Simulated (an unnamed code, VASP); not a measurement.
# YHg: VASP beside the unnamed code

```xyz
2
Lattice="3.6800 0.0000 0.0000 0.0000 3.6800 0.0000 0.0000 0.0000 3.6800" Properties=species:S:1:pos:R:3 pbc="T T T"
Y     1.8400    1.8400    1.8400
Hg    0.0000    0.0000    0.0000
```

Alike in both runs: task relaxation of cell and atoms; functional PBEsol; k mesh 8 × 8 × 8; occupations methfessel-paxton of order 1, width 0.1 eV; no spin polarisation.

|  | VASP | unnamed code |
| --- | --- | --- |
| version | VASP 6.6.1 | unnamed code |
| potentials or method | VASP PAW PBE potentials, release 64 (Y_sv, Hg) | plane waves, PAW |
| plane-wave cutoff (eV) | 500 | 420 |
| valence electrons in the cell | 23 | 31 |

```csv
,VASP,unnamed code,unnamed code less VASP
relaxed volume (Å³/atom),24.65,24.66,+0.011
relaxed cell length with the largest relative difference (Å),3.667,3.667,+0.0005
```

VASP's potentials were made for PBE, not for PBEsol. VASP's potentials hold 23 valence electrons a cell and the unnamed code's 31, so a difference there can come from the potentials and not from the codes.

Spin-orbit coupling is off throughout.
